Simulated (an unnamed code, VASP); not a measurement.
# SnAs in two plane-wave programs

One calculation is typed for both programs; each brings its own data sets and cutoff. How far apart do they land?

Calculated with the unnamed code; plane waves, with VASP 6.6.1 beside it; relaxation of cell and atoms at PBEsol.

The database entry behind the starting cell differs from later determinations by our own check (an axis about 0.7 % short against later determinations), so it need not match the best structure at ambient conditions.

## 1. The starting structure

It takes space group Fm-3m (No. 225, cubic). Conventional cell: a = 5.681 Å, b = 5.681 Å, c = 5.681 Å, α = 90.00°, β = 90.00°, γ = 90.00°. Nearest to Sn lie 6 As at 2.84 Å. Nearest to As lie 6 Sn at 2.84 Å. Farther neighbours are not listed.

## 2. The unnamed code: relaxation of cell and atoms, PBEsol

The unnamed code runs on its default PAW (the set named soft_2) files.

The relaxed volume is the usual yardstick between codes: its relative difference is about their pressure difference at one cell divided by the bulk modulus.

Contents of input.yaml:

```yaml
crystal:
  lattice:
    - [0.0, 2.8405, 2.8405]
    - [2.8405, 0.0, 2.8405]
    - [2.8405, 2.8405, 0.0]
  atoms:
    - { symbol: Sn, position: [0.0, 0.0, 0.0] }
    - { symbol: As, position: [0.5, 0.5, 0.5] }
hamiltonian:
  xc: pbesol
  pseudopotentials: { kind: paw }
kpoints:
  mp_grid: { grid: [6, 6, 6] }
scf:
  occupations: { method: gaussian, width: 0.03 }
relax:
  f_tol: 0.01
  max_steps: 60
  cell: { stress_tol: 0.05 }
output:
  forces: true
  stress: true
```

Started as:

```bash
dft run input.yaml --threads 4 --pin off --max-ram 9216MiB --backend cpu --events-out ev --progress --plain --runs-dir out
```

Numbers of over 12 decimals in the logs are rounded to 6 here.

The program printed:

```text
Engine: dft, x86_64-unknown-linux-gnu
Pseudopotentials: kind: paw
Pseudopotential: Sn, paw, valence charge 14, recommended cutoff 420 eV (normal), Sn.paw
Pseudopotential: As, paw, valence charge 15, recommended cutoff 420 eV (normal), As.paw
Functional definition: PBEsol
  exchange = pbesol_x
  correlation = pbesol_c
Crystal: 2 atoms, lattice volume = 45.837 Å³
Basis set: ecut = 420 eV, 893 PW (Γ), exchange–correlation on 54×54×54 points (8 copies of the dense FFT grid, shifted against one another)
Bands: 19, of which v1, the nominal top of the filled ones, is band 15 counted from 1 (14 counted from 0)
Symmetry: 48 space group operations
Space group: Fm-3m (ITA 225), of the structure as read, at distance tolerance 3.6e-5 Å
k-points: 16 of 216
Non-local potential: Sn, projectors of the file, l = 0: 2, l = 1: 2, l = 2: 2, l = 3: 2
Non-local potential: As, projectors of the file, l = 0: 2, l = 1: 2, l = 2: 3, l = 3: 1
PAW form: soft (Blöchl's): semilocal exchange-correlation on the pseudo side does not see the compensation charge
PAW frozen core: Sn, regenerated for the run's functional, and the local potential with it (the file was generated under x = pbe(κ = 0.804, μ = 0.219515), c = pbe(β = 0.066725))
PAW frozen core: As, regenerated for the run's functional, and the local potential with it (the file was generated under x = pbe(κ = 0.804, μ = 0.219515), c = pbe(β = 0.066725))
PAW one-centre angular grid: Sn, 590 points (default); XC on 64 Gauss nodes
PAW one-centre angular grid: As, 590 points (default); XC on 64 Gauss nodes
Initial density: superposition of atomic densities (neutral atoms: chi_scale 0, normalization atom), corrected by the library's trained network
Initial wavefunctions: pseudopotential atomic-orbital guess
Functional: x = pbesol(κ = 0.804, μ = 0.123457), c = pbesol(β = 0.046)
SCF iter   1: F=—  HF=-10762.937481 eV  |F-HF|=—  |Δ(HF+E_count)|=         —  Δρ=2.98e-3  dr2=6.05e-3  ethr=1.77e-3  ⟨swp⟩=6.2  Hψ=1497  notcnv=0
preconditioner: auto → none  [insulator: Δε(μ)=0.169 eV  Ē_g=18.420 eV  σ=0.030 eV  W_gap=0.92  n_scr=14 (ndim 8)  ℏωp=23.9 eV  f_vac=0.000  D(μ)=1.61/eV (n_scr^D=14)  ε∞_Penn≈2.7]
SCF iter   2: F=—  HF=-10762.933907 eV  |F-HF|=—  |Δ(HF+E_count)|=   3.57e-3  Δρ=9.67e-4  dr2=3.60e-4  ethr=2.08e-5  ⟨swp⟩=2.6  Hψ=687  notcnv=0  defer=7
SCF iter   3: F=—  HF=-10762.933758 eV  |F-HF|=—  |Δ(HF+E_count)|=   1.49e-4  Δρ=3.18e-4  dr2=5.28e-5  ethr=1.24e-6  ⟨swp⟩=2.0  Hψ=528  notcnv=0  defer=7
SCF iter   4: F=—  HF=-10762.933759 eV  |F-HF|=—  |Δ(HF+E_count)|=   1.21e-6  Δρ=1.25e-4  dr2=4.09e-6  ethr=1.82e-7  ⟨swp⟩=2.0  Hψ=350  notcnv=0  defer=7
SCF iter   5: F=—  HF=-10762.933762 eV  |F-HF|=—  |Δ(HF+E_count)|=   2.46e-6  Δρ=2.06e-5  dr2=1.32e-7  ethr=1.41e-8  ⟨swp⟩=2.0  Hψ=426  notcnv=0  defer=7
SCF iter   6: F=-10762.933762 eV  HF=-10762.933762 eV  |F-HF|=1.45e-9  |Δ(HF+E_count)|=   5.96e-8  Δρ=3.24e-6  dr2=2.43e-9  ethr=3.45e-10  ⟨swp⟩=4.1  Hψ=955  notcnv=0
SCF 1 converged in 6 iterations: F = -10762.933762 eV  dr2 = 2.43e-9
  greatest PAW one-centre occupation: 0.999 electrons in one spin orbital (limit 2), on the As atom at site 1 (counted from 0), in its partial waves of l = 2
relax step   1: F+E_penalty+E_count = -10762.93376164 eV  Δ(F+E_penalty+E_count) = +0.000e0 eV  max|allowed force component| = 2.531e-30 eV/Å  Δτ_max = 0.0000 Å  P = +0.994 GPa  Ω = 45.837 Å³  (6 SCF iters, dr2 threshold 1.00e-7 eV, accepted)
[...]
relax step   2: F+E_penalty+E_count = -10762.93355047 eV  Δ(F+E_penalty+E_count) = +2.112e-4 eV  max|allowed force component| = 2.169e-30 eV/Å  Δτ_max = 0.0000 Å  P = -0.923 GPa  Ω = 47.045 Å³  energy of the carried Pulay correction = -3.010e-4 eV  (4 SCF iters, dr2 threshold 2.00e-7 eV, accepted)
[...]
relax step   3: F+E_penalty+E_count = -10762.93545674 eV  Δ(F+E_penalty+E_count) = -1.906e-3 eV  max|allowed force component| = 1.874e-30 eV/Å  Δτ_max = 0.0000 Å  P = -0.023 GPa  Ω = 46.456 Å³  energy of the carried Pulay correction = -1.552e-4 eV  (4 SCF iters, dr2 threshold 2.00e-7 eV, accepted)
[...]
relax step   4: F+E_penalty+E_count = -10762.93559416 eV  Δ(F+E_penalty+E_count) = -1.374e-4 eV  max|allowed force component| = 1.183e-30 eV/Å  Δτ_max = 0.0000 Å  P = -0.024 GPa  Ω = 46.456 Å³  stress off target by 2.36e-2 GPa  SCF on the basis re-selected at this cell (its energy is not comparable with the rows above)  (5 SCF iters)
basis re-selected at this cell: Δ(F+E_penalty+E_count) = -1.374e-4 eV, ΔP = -0.000 GPa vs the last step (what re-selecting the basis moved, of the pressure what is left beyond the Pulay correction that the steps carried, after the strain that the cell walked since its last selection, with what the two solves' SCF thresholds leave and, on support functions, any second-order correction that the steps lacked; it is no m [...]
SCF converged after 5 iterations
Free energy (F): -10762.935594 eV
Harris-Foulkes:  -10762.935594 eV  (|F-HF|=3.64e-12)
Internal energy: -10762.934871 eV  (E = F + TS)
E sigma→0 (E₀):  -10762.935233 eV
Entropy (-TS):   -0.000723 eV (-0.361 meV/atom)
Fermi energy:    10.848709 eV
--- Per-component energies (eV) ---
  E_band       = -297.673542
  E_kinetic    = 290.619172
  E_local      = -2464.263955  (includes V_loc(G=0)·N_el)
  E_nonlocal   = -698.692994
  E_hartree    = 1437.571811
  E_xc         = -458.387926
  E_vxc        = -176.768239  (∫ρ·V_xc dr)
  E_paw        = -5858.203239  (= ΣΔE_a)
  E_vpaw       = -123.711201  (= ΣTr[D̂ρ^β])
  E_aug_tail   = 0.000008  (compensation charges beyond the density's cutoff)
  E_ewald      = -3012.829018
  E_core_change = 1.251268  (= ΣΔE_core)
  E_smearing   = -0.000723  (= −TS)
  E_closure    = 0.000000  (closes the sum)
  Σ components = -10762.935594   (vs F -10762.935594, Δ=0.00e0)
--- Forces (eV/Å), atoms counted from 1 ---
  atom   1  Sn    -0.00000000     0.00000000    -0.00000000
  atom   2  As     0.00000000     0.00000000    -0.00000000
  max |Σ_I F_I| component: 1.58e-30 eV/Å
--- Stress (GPa, compression-positive) ---
       -0.023587      -0.000000      -0.000000
       -0.000000      -0.023587      -0.000000
        0.000000      -0.000000      -0.023587
  P = ⅓ Tr σ = -0.0236 GPa (-0.236 kbar)
--- Relaxed structure (3 steps of the walk, 3 accepted, 1 SCFs on fresh bases) ---
  F+E_penalty+E_count = -10762.93559416 eV   max|allowed force component| = 1.183e-30 eV/Å   (the final SCF, on the basis selected at the relaxed cell)
  cell:  # Å, volume = 46.4556 Å³
    - [0, 2.853226, 2.853226]
    - [2.853226, 0, 2.853226]
    - [2.853226, 2.853226, 0]
  atoms:
    - { symbol: Sn, position: [0, 0, 0] }
    - { symbol: As, position: [0.5, 0.5, 0.5] }
```

The job ended after 1.9 s (4 threads of Intel Xeon Platinum 8488C (Sapphire Rapids), shared host; peak memory 0.39 GiB; 3.5 s of CPU time).

## 3. VASP: relaxation of cell and atoms, PBEsol

The same cell, functional, mesh and smearing now go to VASP, with its own data sets and cutoff.

Lines of VASP's logs that name or quote its potential files are left out.

Contents of INCAR:

```
SYSTEM = SnAs
PREC = Accurate
ENCUT = 450
EDIFF = 1E-06
NELM = 100
ISMEAR = 0
SIGMA = 0.03
LREAL = .FALSE.
ALGO = Normal
GGA = PS
LORBIT = 11
LWAVE = .FALSE.
LCHARG = .FALSE.
KPAR = 2
IBRION = 2
NSW = 50
ISIF = 3
EDIFFG = -0.01
```

Contents of POSCAR:

```
SnAs
1.0
    0.0000000000      2.8405000000      2.8405000000
    2.8405000000      0.0000000000      2.8405000000
    2.8405000000      2.8405000000      0.0000000000
Sn As
1 1
Direct
    0.0000000000      0.0000000000      0.0000000000
    0.5000000000      0.5000000000      0.5000000000
```

Contents of KPOINTS:

```
Automatic mesh
0
Gamma
6 6 6
0 0 0
```

Potentials, in the order of the species: Sn_d and As (PBE family, release 64).

Started as:

```bash
mpirun -np 2 vasp_std
```

The program printed:

```text
[banner, memory and clock lines left out]
running    2 mpi-ranks, on    1 nodes
 distrk:  each k-point on    1 cores,    2 groups
 distr:  one band on    1 cores,    1 groups

 POSCAR found type information on POSCAR SnAs
 POSCAR found :  2 types and       2 ions
|                                                                             |
|               ----> ADVICE to this user running VASP <----                  |
|                                                                             |
|     You enforced a specific xc type in the INCAR file but a different       |
|     [... a line on the potential file left out ...]
|     I HOPE YOU KNOW WHAT YOU ARE DOING!                                     |
|                                                                             |

 LDA part: xc-table for (Slater+PW92), standard interpolation
 POSCAR, INCAR and KPOINTS ok, starting setup
 FFT: planning ... GRIDC
 FFT: planning ... GRID_SOFT
 FFT: planning ... GRID
 WAVECAR not read
 entering main loop
       N       E                     dE             d eps       ncg     rms          rms(c)
DAV:   1     0.113203960021E+03    0.11320E+03   -0.86857E+03   421   0.162E+03
DAV:   2    -0.863623077141E+00   -0.11407E+03   -0.11121E+03   436   0.375E+02
DAV:   3    -0.941003949449E+01   -0.85464E+01   -0.83636E+01   531   0.959E+01
DAV:   4    -0.959931213219E+01   -0.18927E+00   -0.18922E+00   471   0.160E+01
DAV:   5    -0.960544343785E+01   -0.61313E-02   -0.61312E-02   598   0.273E+00    0.278E+00
DAV:   6    -0.950750772438E+01    0.97936E-01   -0.19854E-01   580   0.550E+00    0.163E+00
DAV:   7    -0.949738252181E+01    0.10125E-01   -0.53487E-02   550   0.219E+00    0.502E-01
DAV:   8    -0.949632455047E+01    0.10580E-02   -0.47295E-03   519   0.885E-01    0.623E-02
DAV:   9    -0.949631253029E+01    0.12020E-04   -0.38046E-04   517   0.268E-01    0.558E-02
DAV:  10    -0.949631318571E+01   -0.65542E-06   -0.28529E-05   501   0.449E-02    0.274E-02
DAV:  11    -0.949631046800E+01    0.27177E-05   -0.12731E-05   551   0.438E-02    0.264E-03
DAV:  12    -0.949631034918E+01    0.11881E-06   -0.97030E-07   269   0.105E-02
   1 F= -.94963103E+01 E0= -.94959490E+01  d E =-.949631E+01
 curvature:   0.00 expect dE= 0.000E+00 dE for cont linesearch  0.000E+00
 trial: gam= 0.00000 g(F)=  0.432E-60 g(S)=  0.741E-02 ort = 0.000E+00 (trialstep = 0.100E+01)
 search vector abs. value=  0.741E-02
 bond charge predicted
       N       E                     dE             d eps       ncg     rms          rms(c)
DAV:   1    -0.957985077067E+01   -0.83540E-01   -0.19131E+00   506   0.271E+01    0.156E+00
DAV:   2    -0.951517038884E+01    0.64680E-01   -0.10931E-01   496   0.672E+00    0.708E-01
DAV:   3    -0.949863332792E+01    0.16537E-01   -0.50662E-02   525   0.416E+00    0.970E-02
DAV:   4    -0.949820882339E+01    0.42450E-03   -0.17876E-03   466   0.565E-01    0.470E-02
DAV:   5    -0.949803141009E+01    0.17741E-03   -0.13742E-04   621   0.129E-01    0.158E-02
DAV:   6    -0.949802214775E+01    0.92623E-05   -0.38673E-05   531   0.124E-01    0.503E-03
DAV:   7    -0.949802136916E+01    0.77859E-06   -0.17509E-06   291   0.184E-02
   2 F= -.94980214E+01 E0= -.94976600E+01  d E =-.171102E-02
 trial-energy change:   -0.001711  1 .order   -0.001802   -0.007411    0.003806
 step:   0.6496(harm=  0.6607)  dis= 0.00000  next Energy=    -9.498692 (dE=-0.238E-02)
 bond charge predicted
       N       E                     dE             d eps       ncg     rms          rms(c)
DAV:   1    -0.950883736521E+01   -0.10815E-01   -0.22811E-01   506   0.897E+00    0.551E-01
DAV:   2    -0.950077669395E+01    0.80607E-02   -0.13972E-02   496   0.243E+00    0.247E-01
DAV:   3    -0.949878982457E+01    0.19869E-02   -0.58738E-03   517   0.144E+00    0.354E-02
DAV:   4    -0.949874403051E+01    0.45794E-04   -0.20472E-04   441   0.181E-01    0.173E-02
DAV:   5    -0.949872721732E+01    0.16813E-04   -0.16098E-05   604   0.426E-02    0.410E-03
DAV:   6    -0.949872710197E+01    0.11536E-06   -0.18858E-06   288   0.272E-02
   3 F= -.94987271E+01 E0= -.94983657E+01  d E =-.241675E-02
 curvature:  -0.33 expect dE=-0.507E-06 dE for cont linesearch -0.507E-06
 trial: gam= 0.00000 g(F)=  0.678E-60 g(S)=  0.154E-05 ort =-0.107E-03 (trialstep = 0.930E+00)
 search vector abs. value=  0.154E-05
 reached required accuracy - stopping structural energy minimisation
```

Hardware: 2 MPI ranks of Intel Xeon 6975P-C (Granite Rapids), shared host.

OUTCAR, selected parts (step 3):

```text
ion  position               nearest neighbor table
   1  0.000  0.000  0.000-   2 2.84   2 2.84   2 2.84   2 2.84   2 2.84   2 2.84
   2  0.500  0.500  0.500-   1 2.84   1 2.84   1 2.84   1 2.84   1 2.84   1 2.84

  LATTYP: Found a face centered cubic cell.
 ALAT       =     5.6810000000

 Subroutine GETGRP returns: Found 48 space group operations
 (whereof 48 operations were pure point group operations)

The static configuration has the point symmetry O_h .

 Found     16 irreducible k-points:

   k-points           NKPTS =     16   k-points in BZ     NKDIM =     16   number of bands    NBANDS=     13

   dimension x,y,z NGX =    28 NGY =   28 NGZ =   28
   dimension x,y,z NGXF=    56 NGYF=   56 NGZF=   56

   ENCUT  =  450.0 eV  33.07 Ry    5.75 a.u.   6.95  6.95  6.95*2*pi/ulx,y,z

   NELECT =      19.0000    total number of electrons

 k-points in reciprocal lattice and weights: Automatic mesh
   0.00000000  0.00000000  0.00000000       0.005
   0.16666667  0.00000000  0.00000000       0.037
   0.33333333  0.00000000  0.00000000       0.037
   0.50000000  0.00000000  0.00000000       0.019
   0.16666667  0.16666667  0.00000000       0.028
   0.33333333  0.16666667  0.00000000       0.111
   0.50000000  0.16666667  0.00000000       0.111
  -0.33333333  0.16666667  0.00000000       0.111
  -0.16666667  0.16666667  0.00000000       0.056
[...]
-0.33333333  0.33333333  0.16666667       0.111
  -0.33333333  0.50000000  0.16666667       0.056

 average (electrostatic) potential at core
       1 -99.8614       2 -47.4267

 E-fermi :   6.7657

 k-point     1 :       0.0000    0.0000    0.0000
  band No.  band energies     occupation
    ...
      6      -6.2482      2.00000
      7       4.3726      2.00000
      8       5.9025      2.00000
      9       5.9025      2.00000
     10       5.9025      2.00000
     11      12.5013      0.00000
     12      12.5013      0.00000
     13      12.5013      0.00000

 k-point     2 :       0.1667    0.0000    0.0000
  band No.  band energies     occupation
    ...
      5     -14.4353      2.00000
      6      -5.9149      2.00000
      7       2.3830      2.00000
      8       5.9453      2.00000
      9       5.9453      2.00000
     10       7.2118      0.00000
     11      10.9632      0.00000
     12      10.9632      0.00000
     13      11.1208      0.00000

 k-point     3 :       0.3333    0.0000    0.0000
  band No.  band energies     occupation
    ...
      5     -14.4233      2.00000
      6      -4.9843      2.00000
      7      -0.1225      2.00000
      8       6.1519      2.00000
      9       6.1519      2.00000
     10       7.8066      0.00000
     11       9.1661      0.00000
     12       9.1661      0.00000
     13       9.8730      0.00000

  Total       -0.0046084     -0.0046084     -0.0046084     -0.0000000      0.0000000     -0.0000000
  in kB       -0.1586835     -0.1586835     -0.1586835     -0.0000000      0.0000000     -0.0000000
  external PRESSURE =      -0.1586835 kB  Pullay stress =       0.0000000 kB

  energy-cutoff  :      450.00
  volume of cell :       46.53
      direct lattice vectors                 reciprocal lattice vectors
     0.000000000  2.854742483  2.854742483    -0.175147147  0.175147147  0.175147147
     2.854742483  0.000000000  2.854742483     0.175147147 -0.175147147  0.175147147
     2.854742483  2.854742483 -0.000000000     0.175147147  0.175147147 -0.175147147

 POSITION                                       TOTAL-FORCE (eV/Angst)
 -----------------------------------------------------------------------------------
      0.00000      0.00000      0.00000        -0.000000     -0.000000     -0.000000
      2.85474      2.85474      2.85474         0.000000      0.000000      0.000000
 -----------------------------------------------------------------------------------
    total drift:                               -0.000000     -0.000000      0.000000

  FREE ENERGIE OF THE ION-ELECTRON SYSTEM (eV)
  ---------------------------------------------------
  free  energy   TOTEN  =        -9.4987271020 eV

  energy  without entropy=       -9.4980043784  energy(sigma->0) =       -9.49836574

 reached required accuracy - stopping structural energy minimisation

 total charge
# of ion       s       p       d       tot
------------------------------------------
    1        1.224   0.950  10.019  12.193
    2        1.260   1.447   0.035   2.742
--------------------------------------------------
tot          2.484   2.397  10.054  14.935

[... 3 further parts left out ...]
```

CONTCAR:

```
SnAs
   1.00000000000000
     0.0000000000000000    2.8547424832587596    2.8547424832587596
     2.8547424832587596    0.0000000000000000    2.8547424832587596
     2.8547424832587596    2.8547424832587596   -0.0000000000000000
  Sn              As
     1     1
Direct
     0.0000000000000000    0.0000000000000000    0.0000000000000000
     0.5000000000000000    0.5000000000000000    0.5000000000000000
```

## 4. Differences

Known differences besides the potentials themselves: both relaxations stop at a tolerance, which leaves soft axes loose, and VASP keeps its plane-wave basis; the data sets hold 29 valence electrons in the unnamed code (default PAW (the set named soft_2) files) and 19 in VASP; the cutoff is 420 eV in the unnamed code and 450 eV in VASP; the unnamed code makes its cores anew for this functional, VASP keeps those of its PBE data sets; VASP leaves aspherical gradient terms in its spheres out (LASPH is not set), the unnamed code keeps them; the unnamed code adds a Pulay correction to the stress that steers its cell, VASP none. Total energies have different zeros and are not compared.

The two programs side by side:

```tsv
quantity	unnamed code	VASP	difference
volume (Å³)	46.46	46.53	-0.16 %
edge a after relaxation, in the typed setting (Å)	4.035	4.037	-0.05 %
```

The walks stopped with -0.02 GPa left in the unnamed code and -0.02 GPa in VASP; each walk ends within a tolerance, so the volume difference is uncertain by about these residues over the bulk modulus, most in soft cells.

## 5. Summary of results

- difference in volume (relaxation of cell and atoms, PBEsol): -0.16 %

In words: The difference in volume is -0.16 % (relaxation of cell and atoms, PBEsol), within the 1.2 % picked in this series as the mark of a large difference, as far as the stopping tolerances let one tell. Such differences can come from data sets, numerical settings and the points named under the comparisons, not from the functional's error against experiment.

[Lines on the potential files, build, host, timing and source positions are cut from VASP's logs without a mark.]

[Logs are printed without paths, hosts, clocks, repeated set-up lines and the standing remarks that a program may print on its own settings, such as how far it seeks lower states.]

[Hosts, paths, dates, database ids (printed as entryN), source tags and the programs' standing remarks are cut or masked in the printed files.]
